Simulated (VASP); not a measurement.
Write the native input for VASP 6.6.1 that does the following.

| Item | Value |
| --- | --- |
| Task | relaxation of shape and atoms at fixed volume |
| Functional | LDA |
| Potentials or basis | VASP PAW LDA potentials, release 64 (Nb_sv, Ru_pv) |
| Cutoff | 600 eV |
| k mesh | 14 × 14 × 12 |
| Occupations | fermi-dirac, width 0.15 eV |
| Spin | no spin polarisation |
| Dipole correction | no |
| Further INCAR settings | ALGO = Fast; EDIFF = 1e-06; IBRION = 2; EDIFFG = -0.001; NSW = 80; ISIF = 4 |

The structure of NbRu lies in POSCAR:

```
NbRu
1.0
    2.9870739805      0.0000000000      0.0000000000
    0.0000000000      2.9870739805      0.0000000000
    0.0000000000      0.0000000000      3.3399853319
Nb Ru
1 1
Direct
    0.0000000000      0.0000000000      0.0000000000
    0.5000000000      0.5000000000      0.5000000000
```

These files were run (other wordings do the same):

INCAR

```
PREC = Accurate
ENCUT = 600
EDIFF = 1E-6
ISMEAR = -1
SIGMA = 0.15
LREAL = False
LASPH = True
NELM = 100
ALGO = Fast
ISIF = 4
LWAVE = False
LCHARG = False
IBRION = 2
NSW = 80
EDIFFG = -0.001
```

KPOINTS

```
regular mesh
0
Gamma
  14 14 12
```

Potentials or basis: VASP PAW LDA potentials, release 64 (Nb_sv, Ru_pv).

Command:

```console
$ cat potpaw_LDA.64/Nb_sv/POTCAR potpaw_LDA.64/Ru_pv/POTCAR > POTCAR
$ mpirun -np 1 vasp_std > vasp.out
```

Results of the run:

```yaml
Energy_gained_by_relaxing: 0.0 meV/atom
Ionic_steps: 3
Pressure_after_relaxing: 5.9 GPa
Band_gap_on_the_k_mesh: zero (an odd number of electrons rules out a gap without spin polarisation)
```

Caveat: the highest band is partly filled, so the run has too few bands.

It took 100 s on 1 thread of Intel(R) Xeon(R) 6975P-C (Granite Rapids) (shared host), peak memory 0.27 GiB.
